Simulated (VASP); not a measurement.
# YTl (Pm-3m) in VASP: notebook

Runs on YTl. Level: PBEsol. Tasks: single point.

All numbers are computed with VASP 6.6.1; they aren't measurements. Logs are shortened: lines on timing, memory, paths and dates and some standing lists are left out, and cuts for length are marked.

## Step 1: Starting point

It takes space group Pm-3m (No. 221, cubic). Conventional cell: a = 3.622 Å, b = 3.622 Å, c = 3.622 Å, α = 90.00°, β = 90.00°, γ = 90.00°. Y (site symmetry m-3m) is surrounded by 8 Tl at 3.14 Å. Tl (site symmetry m-3m) is surrounded by 8 Y at 3.14 Å.

## Step 2: Single point, PBEsol

Contents of INCAR:

```
SYSTEM = YTl
ALGO = Normal
EDIFF = 1E-6
ENCUT = 520
GGA = PS
ISIF = 2
ISMEAR = 1
LASPH = .TRUE.
LCHARG = .TRUE.
LELF = .TRUE.
LREAL = .FALSE.
LVHAR = .TRUE.
LWAVE = .FALSE.
NBANDS = 19
NELM = 80
PREC = Accurate
SIGMA = 0.1
```

Contents of KPOINTS:

```
k-points
0
G
  8 8 8
  0 0 0
```

Contents of POSCAR:

```
YTl
1.0
    3.6215506817      0.0000000000      0.0000000000
    0.0000000000      3.6215506817      0.0000000000
    0.0000000000      0.0000000000      3.6215506817
Y Tl
1 1
Direct
    0.5000000000      0.5000000000      0.5000000000
    0.0000000000      0.0000000000      0.0000000000
```

Potentials or basis: VASP PAW PBE potentials, release 64 (Y_sv, Tl_d).

Run with:

```sh
> cat potpaw_PBE.64/Y_sv/POTCAR potpaw_PBE.64/Tl_d/POTCAR > POTCAR
> mpirun -np 1 vasp_std > vasp.out
```

OUTCAR:

```text
SYSTEM = YTl
   EDIFF = 1E-6
   ENCUT = 520
   GGA = PS
   ISIF = 2
   ISMEAR = 1
   LASPH = .TRUE.
   LREAL = .FALSE.
   NELM = 80
   PREC = Accurate

 ion  position               nearest neighbor table
   1  0.500  0.500  0.500-   2 3.14   2 3.14   2 3.14   2 3.14   2 3.14   2 3.14   2 3.14   2 3.14

   2  0.000  0.000  0.000-   1 3.14   1 3.14   1 3.14   1 3.14   1 3.14   1 3.14   1 3.14   1 3.14

  LATTYP: Found a simple cubic cell.
 ALAT       =     3.6215506817

  Lattice vectors:

 A1 = (   3.6215506817,   0.0000000000,   0.0000000000)
 A2 = (   0.0000000000,   3.6215506817,   0.0000000000)
 A3 = (   0.0000000000,   0.0000000000,   3.6215506817)

Analysis of symmetry for initial positions (statically):
=====================================================================
 Subroutine PRICEL returns:
 Original cell was already a primitive cell.

 Routine SETGRP: Setting up the symmetry group for a
 simple cubic supercell.

 Subroutine GETGRP returns: Found 48 space group operations
[... 9 lines left out ...]

 Routine SETGRP: Setting up the symmetry group for a
 simple cubic supercell.

 Subroutine GETGRP returns: Found 48 space group operations
[... 11 lines left out ...]
                                     Primitive cell

  volume of cell :      47.4989

  direct lattice vectors                    reciprocal lattice vectors
     3.621550682  0.000000000  0.000000000     0.276124812  0.000000000  0.000000000
     0.000000000  3.621550682  0.000000000     0.000000000  0.276124812  0.000000000
     0.000000000  0.000000000  3.621550682     0.000000000  0.000000000  0.276124812

  length of vectors
     3.621550682  3.621550682  3.621550682     0.276124812  0.276124812  0.276124812

  position of ions in fractional coordinates (direct lattice)
     0.500000000  0.500000000  0.500000000
     0.000000000  0.000000000  0.000000000

  ion indices of the primitive-cell ions
   primitive index   ion index
                 1           1
                 2           2

----------------------------------------------------------------------------------------

 KPOINTS: k-points

Automatic generation of k-mesh.
 Grid dimensions read from file:
 generate k-points for:    8    8    8

 Generating k-lattice:

  Cartesian coordinates                     Fractional coordinates (reciprocal lattice)
     0.034515601  0.000000000  0.000000000     0.125000000  0.000000000  0.000000000
     0.000000000  0.034515601  0.000000000     0.000000000  0.125000000  0.000000000
     0.000000000  0.000000000  0.034515601     0.000000000  0.000000000  0.125000000

  Length of vectors
     0.034515601  0.034515601  0.034515601

  Shift w.r.t. Gamma in fractional coordinates (k-lattice)
     0.000000000  0.000000000  0.000000000

 Subroutine IBZKPT returns following result:
 ===========================================

 Found     35 irreducible k-points:

 Following reciprocal coordinates:
            Coordinates               Weight
  0.000000  0.000000  0.000000      1.000000
  0.125000  0.000000  0.000000      6.000000
  0.250000  0.000000  0.000000      6.000000
  0.375000  0.000000  0.000000      6.000000
  0.500000  0.000000  0.000000      3.000000
  0.125000  0.125000  0.000000     12.000000
[... 16 lines left out ...]
  0.375000  0.375000  0.125000     24.000000
  0.500000  0.375000  0.125000     24.000000
 [... further k-points ...]
   k-points           NKPTS =     35   k-points in BZ     NKDIM =     35   number of bands    NBANDS=     19
   number of dos      NEDOS =    301   number of ions     NIONS =      2
   total plane-waves  NPLWV =  21952
   dimension x,y,z NGX =    28 NGY =   28 NGZ =   28
   dimension x,y,z NGXF=    56 NGYF=   56 NGZF=   56
   ions per type =               1   1
   NGX,Y,Z   is equivalent  to a cutoff of  12.85, 12.85, 12.85 a.u.
   NGXF,Y,Z  is equivalent  to a cutoff of  25.71, 25.71, 25.71 a.u.
 SYSTEM =  YTl
   PREC   = accura    normal or accurate (medium, high low for compatibility)
   ISTART =      0    job   : 0-new  1-cont  2-samecut
   ICHARG =      2    charge: 1-file 2-atom 10-const
   ISPIN  =      1    spin polarized calculation?
   LNONCOLLINEAR =      F non collinear calculations
   LSORBIT =      F    spin-orbit coupling
   LASPH  =      T    aspherical Exc in radial PAW
   ENCUT  =  520.0 eV  38.22 Ry    6.18 a.u.   6.73  6.73  6.73*2*pi/ulx,y,z
   NELM   =     80;   NELMIN=  2; NELMDL= -5     # of ELM steps
   EDIFF  = 0.1E-05   stopping-criterion for ELM
   LREAL  =      F    real-space projection
   EDIFFG = 0.1E-04   stopping-criterion for IOM
   NSW    =      0    number of steps for IOM
   IBRION =     -1    ionic relax: 0-MD 1-quasi-New 2-CG
   NFREE  =      0    steps in history (QN), initial steepest desc. (CG)
   ISIF   =      2    stress and relaxation
   ISYM   =      2    0-nonsym 1-usesym 2-fastsym
   POTIM  = 0.5000    time-step for ionic-motion
   TEBEG  =    0.0;   TEEND  =   0.0 temperature during run
   PSTRESS=    0.0 pullay stress
   NELECT =      24.0000    total number of electrons
   NUPDOWN=      -1.0000    fix difference up-down
   EMIN   =  10.00;   EMAX   =-10.00  energy-range for DOS
   EFERMI =   0.00;   METHOD = LEGACY
   ISMEAR =     1;   SIGMA  =   0.10  broadening in eV -4-tet -1-fermi 0-gaus
   EFERMI_NEDOS =   21; number of points for ismear=-14 and -15
   IALGO  =     38    algorithm
   IMIX   =      4    mixing-type and parameters
     AMIX     =   0.40;   BMIX     =  1.00
     AMIX_MAG =   1.60;   BMIX_MAG =  1.00
  volume/ion in A,a.u.               =      23.75       160.27
  Fermi-wavevector in a.u.,A,eV,Ry     =   1.303919  2.464050 23.132697  1.700205
  Thomas-Fermi vector in A             =   2.434889
   LORBIT       =      0    0 simple, 1 ext, 2 COOP (PROOUT), +10 PAW based schemes
   GGA     = PS    functional components
   LHFCALC =     F    Hartree Fock is set to
   AEXX    =    0.0000 exact exchange contribution
   IVDW    =     0    specifies the selected vdW correction
   LEPSILON=     F    determine dielectric tensor
   LRPA    =     F    only Hartree local field effects (RPA)
 non-spin polarized calculation
 Methfessel and Paxton  Order N= 1 SIGMA  =   0.10
  energy-cutoff  :      520.00
  volume of cell :       47.50
 maximum number of plane-waves:      1328
 NGX is ok and might be reduce to    28
   NGX = 13   NGY = 13   NGZ = 13

 number of electron      23.9999993 magnetization

 Free energy of the ion-electron system (eV)
  ---------------------------------------------------
  ext. energy  EPLUGINS =         0.00000000
  ---------------------------------------------------
  free energy    TOTEN  =       -10.28800216 eV

  energy without entropy =      -10.28723132  energy(sigma->0) =      -10.28774521

 E-fermi :   6.8137     XC(G=0): -11.1292

 val. band max:        6.8081372169   @ k =   0.3750   0.1250   0.0000
 cond. band min:       6.8560548565   @ k =   0.5000   0.1250   0.1250
 fundamental gap:      0.0479176397
 Fermi energy:         6.8136534368

 k-point     1 :       0.0000    0.0000    0.0000
  band No.  band energies     occupation
      1     -35.7448      2.00000
      2     -15.6918      2.00000
      3     -15.6918      2.00000
      4     -15.6918      2.00000
      5      -5.0511      2.00000
      6      -5.0511      2.00000
[... 11 lines left out ...]
     18      10.8518      0.00000
     19      13.7279      0.00000

 k-point     2 :       0.1250    0.0000    0.0000
  band No.  band energies     occupation
      1     -35.7416      2.00000
      2     -15.7444      2.00000
      3     -15.6889      2.00000
      4     -15.6889      2.00000
      5      -5.0418      2.00000
      6      -4.9950      2.00000
[... 11 lines left out ...]
     18      12.0515      0.00000
     19      14.8005      0.00000

 k-point     3 :       0.2500    0.0000    0.0000
  band No.  band energies     occupation
      1     -35.7338      2.00000
      2     -15.8686      2.00000
      3     -15.6818      2.00000
      4     -15.6818      2.00000
      5      -5.0190      2.00000
      6      -4.8616      2.00000
[... 11 lines left out ...]
     18      13.6129      0.00000
     19      15.8815      0.00000

 k-point     4 :       0.3750    0.0000    0.0000
  band No.  band energies     occupation
      1     -35.7259      2.00000
      2     -15.9891      2.00000
      3     -15.6747      2.00000
      4     -15.6747      2.00000
      5      -4.9961      2.00000
      6      -4.7588      2.00000
[... 11 lines left out ...]
     18      15.3321      0.00000
     19      15.3322      0.00000

 k-point     5 :       0.5000    0.0000    0.0000
  band No.  band energies     occupation
      1     -35.7227      2.00000
      2     -16.0380      2.00000
      3     -15.6718      2.00000
      4     -15.6718      2.00000
      5      -4.9866      2.00000
      6      -4.7674      2.00000
[... 11 lines left out ...]
     18      14.9411      0.00000
     19      17.0651      0.00000

 k-point     6 :       0.1250    0.1250    0.0000
  band No.  band energies     occupation
      1     -35.7384      2.00000
      2     -15.7472      2.00000
      3     -15.7333      2.00000
      4     -15.6855      2.00000
      5      -5.0112      2.00000
      6      -4.9616      2.00000
[... 11 lines left out ...]
     18      12.7428      0.00000
     19      15.9738      0.00000

 k-point     7 :       0.2500    0.1250    0.0000
  band No.  band energies     occupation
      1     -35.7307      2.00000
      2     -15.8623      2.00000
      3     -15.7295      2.00000
      4     -15.6775      2.00000
      5      -4.9838      2.00000
      6      -4.8365      2.00000
[... 11 lines left out ...]
     18      13.9792      0.00000
     19      16.1136      0.00000

 k-point     8 :       0.3750    0.1250    0.0000
  band No.  band energies     occupation
      1     -35.7229      2.00000
      2     -15.9798      2.00000
      3     -15.7200      2.00000
      4     -15.6694      2.00000
      5      -4.9633      2.00000
      6      -4.7990      2.00000
[... 256 lines left out ...]
 k-point    20 :       0.2500    0.2500    0.1250
  band No.  band energies     occupation
      1     -35.7202      2.00000
      2     -15.8504      2.00000
      3     -15.8281      2.00000
      4     -15.7138      2.00000
      5      -4.8758      2.00000
      6      -4.8311      2.00000
[... 11 lines left out ...]
     18      14.0930      0.00000
     19      15.9485      0.00000

 k-point    21 :       0.3750    0.2500    0.1250
  band No.  band energies     occupation
      1     -35.7127      2.00000
      2     -15.9504      2.00000
      3     -15.8227      2.00000
      4     -15.7024      2.00000
      5      -4.8955      2.00000
      6      -4.8541      2.00000
[... 11 lines left out ...]
     18      14.5181      0.00000
     19      14.9901      0.00000

 k-point    22 :       0.5000    0.2500    0.1250
  band No.  band energies     occupation
      1     -35.7096      2.00000
      2     -15.9950      2.00000
      3     -15.8166      2.00000
      4     -15.6976      2.00000
      5      -4.9220      2.00000
      6      -4.8487      2.00000
[... 11 lines left out ...]
     18      14.2408      0.00000
     19      15.0276      0.00000

 k-point    23 :       0.3750    0.3750    0.1250
  band No.  band energies     occupation
      1     -35.7054      2.00000
      2     -15.9341      2.00000
      3     -15.9234      2.00000
      4     -15.6899      2.00000
      5      -4.9610      2.00000
      6      -4.8380      2.00000
[... 11 lines left out ...]
     18      13.7196      0.00000
     19      14.9242      0.00000

 k-point    24 :       0.5000    0.3750    0.1250
  band No.  band energies     occupation
      1     -35.7024      2.00000
      2     -15.9718      2.00000
      3     -15.9200      2.00000
      4     -15.6846      2.00000
      5      -4.9883      2.00000
      6      -4.8446      2.00000
[... 11 lines left out ...]
     18      13.6845      0.00000
     19      14.8091      0.00000

 [... further k-points ...]

------------------------ aborting loop because EDIFF is reached ----------------------------------------

  FORCE on cell =-STRESS in cart. coord.  units (eV):
  Direction    XX          YY          ZZ          XY          YZ          ZX
  --------------------------------------------------------------------------------------
  -------------------------------------------------------------------------------------
  Total        2.1783237      2.1783237      2.1783237      0.0000000      0.0000000      0.0000000
  in kB       73.4766415     73.4766415     73.4766415      0.0000000      0.0000000      0.0000000
  external PRESSURE =      73.4766415 kB  Pullay stress =       0.0000000 kB

 VOLUME and BASIS-vectors are now :
 -----------------------------------------------------------------------------
  energy-cutoff  :      520.00
  volume of cell :       47.50
      direct lattice vectors                 reciprocal lattice vectors
     3.621550682  0.000000000  0.000000000     0.276124812  0.000000000  0.000000000
     0.000000000  3.621550682  0.000000000     0.000000000  0.276124812  0.000000000
     0.000000000  0.000000000  3.621550682     0.000000000  0.000000000  0.276124812

 POSITION                                       TOTAL-FORCE (eV/Angst)
 -----------------------------------------------------------------------------------
      1.81078      1.81078      1.81078         0.000000      0.000000      0.000000
      0.00000      0.00000      0.00000         0.000000      0.000000      0.000000
 -----------------------------------------------------------------------------------
    total drift:                               -0.000000      0.000000      0.000000

  FREE ENERGIE OF THE ION-ELECTRON SYSTEM (eV)
  ---------------------------------------------------
  free  energy   TOTEN  =       -10.2880021578 eV

  energy  without entropy=      -10.2872313191  energy(sigma->0) =      -10.28774521
```

It took 12 s on 1 thread of Intel Xeon 6975P-C (Granite Rapids), shared host; peak memory 0.19 GiB.

Results:

- Free energy: -10.2880 eV
- Pressure: 7.3 GPa
- Band gap on the k mesh: none (metal or under the smearing width)

Caveat: the PAW data sets were made with another functional, which shifts forces and pressure a little. The run has no spin-orbit coupling, so splittings on Tl are missing.

(Continued in part 2 of 2.)
